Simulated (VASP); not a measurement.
Crystal: BaAlSn.

```
CELL_PARAMETERS angstrom
4.34220 -0.14810 0.24715
-2.29936 4.48757 -0.00575
0.27246 0.14999 5.12730
ATOMIC_POSITIONS crystal
Ba 0.66826 0.33237 0.99875
Al 0.99962 0.99968 0.49994
Sn 0.33212 0.66794 0.50131
```

The cell comes from a database or a generator and needn't be the stable form of this composition.

The cell isn't the ideal one: cell sheared at random, sigma 0.06, atoms nudged by 0.01 Å.

```yaml
Program: VASP 6.6.1
Task: relaxation of cell and atoms
Functional: PBE
Potentials_or_basis: VASP PAW PBE potentials, release 64 (Ba_sv, Al, Sn_d)
Cutoff: 600 eV
k_mesh: 7 × 6 × 5
Occupations: methfessel-paxton, width 0.2 eV
Spin: no spin polarisation
```

At the start: pressure 2.1 GPa; volume 32.59 Å³/atom.

How do energy, volume and symmetry change on relaxing?

Over 10 steps the energy falls by 148.1 meV/atom and the volume is 32.91 Å³/atom (+1.0 %); space group P-6m2 (No. 187, to 0.05 Å).

The path:
| step | energy change (eV) | largest force (eV/Å) | pressure (GPa) | volume (Å³) |
| --- | --- | --- | --- | --- |
| 1 | 0.0000 | 0.7198 | 2.08 | 97.78 |
| 2 | -0.3354 | 0.2819 | -1.39 | 103.50 |
| 3 | -0.3501 | 0.3896 | -1.98 | 105.13 |
| 4 | -0.4266 | 0.4395 | -0.31 | 99.79 |
| 5 | -0.4267 | 0.4478 | -0.24 | 99.58 |
| 6 | -0.4427 | 0.1000 | 0.06 | 98.57 |
| 7 | -0.4429 | 0.0504 | 0.11 | 98.44 |
| 8 | -0.4438 | 0.0231 | 0.01 | 98.73 |
| 9 | -0.4441 | 0.0106 | -0.07 | 98.97 |
| 10 | -0.4442 | 0.0077 | 0.01 | 98.74 |

Final structure:
```yaml
crystal:
  lattice:
    - [4.69387, -0.00770, -0.00277]
    - [-2.34833, 4.06286, -0.00033]
    - [0.00494, 0.00286, 5.18277]
  atoms:
    - { symbol: Ba, position: [0.66635, 0.33280, 0.99976] }
    - { symbol: Al, position: [0.00040, 0.00001, 0.50229] }
    - { symbol: Sn, position: [0.33326, 0.66719, 0.49795] }
```

Timing: the PBE cell relaxation behind this (3 atoms in its input) took 13 min on one MPI rank of Intel Xeon Platinum 8559C (Emerald Rapids). The command was `mpirun -np 1 vasp_std > vasp.out`. The host was shared with other jobs, which can slow a run.
